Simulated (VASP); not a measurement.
# TaBeB (P-6m2) in VASP: notebook

Runs on TaBeB. Level: r2SCAN. Tasks: single point.

Program: VASP 6.6.1. These are calculated values, not measurements. Logs are shortened: lines on timing, memory, paths and dates and some standing lists are left out, and cuts for length are marked.

**1. The cell of the first run**

Symmetry: P-6m2, No. 187, hexagonal system. Conventional cell: a = 3.344 Å, b = 3.344 Å, c = 3.186 Å, α = 90.00°, β = 90.00°, γ = 120.00°. Ta (site symmetry -6m2) has 6 Be at 2.50 Å and 6 B at 2.50 Å and 2 Ta at 3.19 Å within 3.3 Å. Be (site symmetry -6m2) has 3 B at 1.93 Å and 6 Ta at 2.50 Å within 2.6 Å. Within 2.6 Å of B (site symmetry -6m2) lie 3 Be at 1.93 Å and 6 Ta at 2.50 Å.

**2. Single point, r2SCAN (biaxial strain in the a-b plane: +3.0 %)**

File POSCAR:

```
TaBeB
1.0
    3.3437980882      0.0000000000      0.0000000000
   -1.6718990441      2.8958140895      0.0000000000
    0.0000000000      0.0000000000      3.1859245049
Ta Be B
1 1 1
Direct
    0.3333333333      0.6666666667      0.0000000000
    0.6666666667      0.3333333333      0.5000000000
    0.0000000000      0.0000000000      0.5000000000
```

File INCAR.step1:

```
  ALGO = Normal
  EDIFF = 1E-4
  ENCUT = 520
  GGA = PE
  ISMEAR = 0
  LASPH = True
  LCHARG = False
  LREAL = False
  LWAVE = True
  NBANDS = 15
  NELM = 60
  PREC = Accurate
  SIGMA = 0.1
```

File INCAR.step2:

```
  ALGO = Normal
  EDIFF = 1E-6
  ENCUT = 520
  ISIF = 2
  ISMEAR = 0
  ISTART = 1
  LASPH = True
  LCHARG = False
  LMIXTAU = True
  LREAL = False
  LWAVE = False
  METAGGA = R2SCAN
  NBANDS = 15
  NELM = 60
  PREC = Accurate
  SIGMA = 0.1
```

File KPOINTS:

```
k-points
0
Gamma
  15 15 14
```

Potentials or basis: VASP PAW PBE potentials, release 64 (Ta_pv, Be, B).

Run with:

```sh
cat potpaw_PBE.64/Ta_pv/POTCAR potpaw_PBE.64/Be/POTCAR potpaw_PBE.64/B/POTCAR > POTCAR
cp INCAR.step1 INCAR
mpirun -np 1 vasp_std > vasp.out
cp INCAR.step2 INCAR
mpirun -np 1 vasp_std > vasp.out
```

OUTCAR:

```text
EDIFF = 1E-6
   ENCUT = 520
   ISIF = 2
   ISMEAR = 0
   ISTART = 1
   LASPH = True
   LREAL = False
   METAGGA = R2SCAN
   NELM = 60
   PREC = Accurate

 ion  position               nearest neighbor table
   1  0.333  0.667  0.000-   2 2.50   2 2.50   3 2.50   3 2.50   2 2.50   2 2.50   3 2.50   3 2.50
                             3 2.50   3 2.50   2 2.50   2 2.50
   2  0.667  0.333  0.500-   3 1.93   3 1.93   3 1.93   1 2.50   1 2.50   1 2.50   1 2.50   1 2.50
                             1 2.50
   3  0.000  0.000  0.500-   2 1.93   2 1.93   2 1.93   1 2.50   1 2.50   1 2.50   1 2.50   1 2.50
                             1 2.50

  LATTYP: Found a hexagonal cell.
 ALAT       =     3.3437980882
 C/A-ratio  =     0.9527861494

  Lattice vectors:

 A1 = (   3.3437980882,   0.0000000000,   0.0000000000)
 A2 = (  -1.6718990441,   2.8958140895,   0.0000000000)
 A3 = (   0.0000000000,   0.0000000000,   3.1859245049)

Analysis of symmetry for initial positions (statically):
=====================================================================
 Subroutine PRICEL returns:
 Original cell was already a primitive cell.

 Routine SETGRP: Setting up the symmetry group for a
 hexagonal supercell.

 Subroutine GETGRP returns: Found 12 space group operations
 (whereof 12 operations were pure point group operations)
 out of a pool of 24 trial point group operations.

The static configuration has the point symmetry D_3h.

Analysis of symmetry for dynamics (positions and initial velocities):
=====================================================================
 Subroutine PRICEL returns:
 Original cell was already a primitive cell.

 Routine SETGRP: Setting up the symmetry group for a
 hexagonal supercell.

 Subroutine GETGRP returns: Found 12 space group operations
 (whereof 12 operations were pure point group operations)
 out of a pool of 24 trial point group operations.

The dynamic configuration has the point symmetry D_3h.

 Subroutine INISYM returns: Found 12 space group operations
 (whereof 12 operations are pure point group operations),
 and found     1 'primitive' translations

----------------------------------------------------------------------------------------

                                     Primitive cell

  volume of cell :      30.8494

  direct lattice vectors                    reciprocal lattice vectors
     3.343798088  0.000000000  0.000000000     0.299061120  0.172663018  0.000000000
    -1.671899044  2.895814089  0.000000000     0.000000000  0.345326036  0.000000000
     0.000000000  0.000000000  3.185924505     0.000000000  0.000000000  0.313880633

  length of vectors
[... 99 lines left out ...]
   ISMEAR =     0;   SIGMA  =   0.10  broadening in eV -4-tet -1-fermi 0-gaus
   EFERMI_NEDOS =   21; number of points for ismear=-14 and -15
   IALGO  =     38    algorithm
   IMIX   =      4    mixing-type and parameters
     AMIX     =   0.40;   BMIX     =  1.00
     AMIX_MAG =   1.60;   BMIX_MAG =  1.00
  volume/ion in A,a.u.               =      10.28        69.39
  Fermi-wavevector in a.u.,A,eV,Ry     =   1.315324  2.485602 23.539131  1.730077
  Thomas-Fermi vector in A             =   2.445515
   LORBIT       =      0    0 simple, 1 ext, 2 COOP (PROOUT), +10 PAW based schemes
   METAGGA = R2SCAN    functional components
   LHFCALC =     F    Hartree Fock is set to
   AEXX    =    0.0000 exact exchange contribution
   IVDW    =     0    specifies the selected vdW correction
   LEPSILON=     F    determine dielectric tensor
   LRPA    =     F    only Hartree local field effects (RPA)
 non-spin polarized calculation
 Gauss-broadening in eV      SIGMA  =   0.10
  energy-cutoff  :      520.00
  volume of cell :       30.85
 maximum number of plane-waves:       857
 NGX is ok and might be reduce to    28
   NGX = 13   NGY = 13   NGZ = 11

 number of electron      16.0000000 magnetization

 Free energy of the ion-electron system (eV)
  ---------------------------------------------------
  ext. energy  EPLUGINS =         0.00000000
  ---------------------------------------------------
  free energy    TOTEN  =       -62.32828494 eV

  energy without entropy =      -62.32673857  energy(sigma->0) =      -62.32751176

 E-fermi :   6.7796     XC(G=0): -13.3573

 val. band max:        6.7709147099   @ k =   0.0000   0.0000   0.2857
 cond. band min:       6.7828001363   @ k =   0.0667   0.0667   0.3571
 fundamental gap:      0.0118854264
 Fermi energy:         6.7795944579

 k-point     1 :       0.0000    0.0000    0.0000
  band No.  band energies     occupation
      1     -28.8575      2.00000
      2     -28.8273      2.00000
      3     -28.8273      2.00000
      4      -5.6048      2.00000
      5       3.8386      2.00000
      6       3.8386      2.00000
      7       4.0366      2.00000
      8       6.9192      0.04835
      9       9.5943      0.00000
     10       9.5943      0.00000
     11      11.8828      0.00000
     12      11.8828      0.00000
     13      12.2483      0.00000
     14      14.1691      0.00000
[... 401 lines left out ...]
      2     -28.9663      2.00000
      3     -28.8117      2.00000
      4      -1.9262      2.00000
      5      -0.2032      2.00000
      6       1.9373      2.00000
      7       4.8990      2.00000
      8       6.7623      1.19287
      9       7.1144      0.00000
     10       9.2077      0.00000
     11       9.9242      0.00000
     12      14.3557      0.00000
     13      16.3996      0.00000
     14      17.3290      0.00000
     15      18.0793      0.00000

 [... further k-points ...]

------------------------ aborting loop because EDIFF is reached ----------------------------------------

  FORCE on cell =-STRESS in cart. coord.  units (eV):
  Direction    XX          YY          ZZ          XY          YZ          ZX
  --------------------------------------------------------------------------------------
  -------------------------------------------------------------------------------------
  Total       -2.7684314     -2.7684314      0.4677507     -0.0000000     -0.0000000      0.0000000
  in kB     -143.7798919   -143.7798919     24.2928705     -0.0000000     -0.0000000      0.0000000
  external PRESSURE =     -87.7556377 kB  Pullay stress =       0.0000000 kB

 VOLUME and BASIS-vectors are now :
 -----------------------------------------------------------------------------
  energy-cutoff  :      520.00
  volume of cell :       30.85
      direct lattice vectors                 reciprocal lattice vectors
     3.343798088  0.000000000  0.000000000     0.299061120  0.172663018  0.000000000
    -1.671899044  2.895814089  0.000000000     0.000000000  0.345326036  0.000000000
     0.000000000  0.000000000  3.185924505     0.000000000  0.000000000  0.313880633

 POSITION                                       TOTAL-FORCE (eV/Angst)
 -----------------------------------------------------------------------------------
     -0.00000      1.93054      0.00000         0.000000     -0.000000      0.000000
      1.67190      0.96527      1.59296         0.000000     -0.000000      0.000000
      0.00000      0.00000      1.59296         0.000000      0.000000      0.000000
 -----------------------------------------------------------------------------------
    total drift:                               -0.000000      0.000000     -0.000000

  FREE ENERGIE OF THE ION-ELECTRON SYSTEM (eV)
  ---------------------------------------------------
  free  energy   TOTEN  =       -62.3282849448 eV

  energy  without entropy=      -62.3267385709  energy(sigma->0) =      -62.32751176
```

OUTCAR.step1:

```text
EDIFF = 1E-4
   ENCUT = 520
   GGA = PE
   ISMEAR = 0
[... 662 lines left out ...]
     -0.00000      1.93054      0.00000        -0.000000      0.000000      0.000000
      1.67190      0.96527      1.59296        -0.000000     -0.000000      0.000000
      0.00000      0.00000      1.59296         0.000000     -0.000000      0.000000
 -----------------------------------------------------------------------------------
    total drift:                                0.000000     -0.000000     -0.000000

  FREE ENERGIE OF THE ION-ELECTRON SYSTEM (eV)
  ---------------------------------------------------
  free  energy   TOTEN  =       -24.2481766996 eV

  energy  without entropy=      -24.2465381274  energy(sigma->0) =      -24.24735741
```

OSZICAR.step1:

```text
N       E                     dE             d eps       ncg     rms          rms(c)
DAV:   1     0.785502498074E+02    0.78550E+02   -0.84713E+03  6488   0.105E+03
DAV:   2    -0.251904120819E+02   -0.10374E+03   -0.99311E+02  7866   0.278E+02
DAV:   3    -0.275105424745E+02   -0.23201E+01   -0.23026E+01  8839   0.389E+01
DAV:   4    -0.275243707032E+02   -0.13828E-01   -0.13825E-01  7187   0.333E+00
DAV:   5    -0.275244975236E+02   -0.12682E-03   -0.12681E-03  8840   0.282E-01    0.196E+01
DAV:   6    -0.243314410375E+02    0.31931E+01   -0.43201E+00  7852   0.197E+01    0.675E+00
DAV:   7    -0.242650340764E+02    0.66407E-01   -0.46977E-01  8153   0.515E+00    0.297E+00
DAV:   8    -0.242507661732E+02    0.14268E-01   -0.47048E-02  7684   0.148E+00    0.453E-01
DAV:   9    -0.242487839515E+02    0.19822E-02   -0.89709E-03  7250   0.775E-01    0.180E-01
DAV:  10    -0.242481742364E+02    0.60972E-03   -0.13494E-03  7474   0.385E-01    0.371E-02
DAV:  11    -0.242481766996E+02   -0.24631E-05   -0.68246E-05  4633   0.790E-02
   1 F= -.24248177E+02 E0= -.24247357E+02  d E =-.163857E-02
```

Run time: 2.9 min. Hardware: 1 thread of Intel Xeon 6975P-C (Granite Rapids), shared host; peak memory 0.24 GiB.

What came out:

- Free energy: -62.3283 eV
- Pressure: -8.8 GPa
- Band gap on the k mesh: zero (band 8 reaches 7.43 eV, above the bottom of band 9 at 6.37 eV)

Caveat: the cell differs from its parent crystal (biaxial strain in the a-b plane: +3.0 %); the PAW data sets were made with another functional, which shifts forces and pressure a little; spin-orbit coupling is left out, which moves the levels of the heavy elements.

**3. Single point, r2SCAN**

This run uses another cell than the first one, of 9.87 Å³/atom, 0.960 times its volume.

File POSCAR:

```
TaBeB
1.0
    3.2464059098      0.0000000000      0.0000000000
   -1.6232029549      2.8114699889      0.0000000000
    0.0000000000      0.0000000000      3.2443223090
Ta Be B
1 1 1
Direct
    0.3333333333      0.6666666667      0.0000000000
    0.6666666667      0.3333333333      0.5000000000
    0.0000000000      0.0000000000      0.5000000000
```

File INCAR.step1:

```
SYSTEM = TaBeB
  ALGO = Normal
  EDIFF = 1E-4
  ENCUT = 520
  GGA = PE
  ISMEAR = 0
  LASPH = .True.
  LCHARG = .False.
  LREAL = .False.
  LWAVE = .True.
  NBANDS = 15
  NELM = 60
  PREC = Accurate
  SIGMA = 0.1
```

File INCAR.step2:

```
SYSTEM = TaBeB
  ALGO = Normal
  EDIFF = 1E-6
  ENCUT = 520
  ISIF = 2
  ISMEAR = 0
  ISTART = 1
  LASPH = .True.
  LCHARG = .True.
  LELF = .True.
  LMIXTAU = .True.
  LREAL = .False.
  LVHAR = .True.
  LWAVE = .False.
  METAGGA = R2SCAN
  NBANDS = 15
  NELM = 60
  PREC = Accurate
  SIGMA = 0.1
```

File KPOINTS:

```
k-points
0
Gamma
  15 15 14
  0 0 0
```

Potentials or basis: VASP PAW PBE potentials, release 64 (Ta_pv, Be, B).

Run with:

```sh
cat potpaw_PBE.64/Ta_pv/POTCAR potpaw_PBE.64/Be/POTCAR potpaw_PBE.64/B/POTCAR > POTCAR
cp INCAR.step1 INCAR
mpirun -np 1 vasp_std > vasp.out
cp INCAR.step2 INCAR
mpirun -np 1 vasp_std > vasp.out
```

Run time: 5.4 min. Hardware: 1 thread of Oxide Virtual Turin-like, shared host; peak memory 0.2 GiB.

The run converged. Its results:

- Free energy: -62.4135 eV
- Pressure: 0.7 GPa
- Band gap on the k mesh: zero (band 8 reaches 7.95 eV, above the bottom of band 9 at 6.97 eV)

Levels at points of the mesh, in eV from the Fermi level:
| k point | band 4 | band 5 | band 6 | band 7 | band 8 | band 9 | band 10 | band 11 | band 12 | band 13 |
| --- | --- | --- | --- | --- | --- | --- | --- | --- | --- | --- |
| (0.00, 0.00, 0.00) | -12.66 | -3.03 | -2.79 | -2.79 | -0.48 | 2.84 | 2.84 | 5.27 | 5.27 | 6.21 |
| (0.00, 0.00, 0.50) | -9.25 | -8.22 | -0.95 | -0.95 | 0.10 | 0.10 | 1.18 | 1.18 | 3.48 | 6.43 |

Caveat: the PAW data sets were made with another functional, which shifts forces and pressure a little; spin-orbit coupling is left out, which moves the levels of the heavy elements.
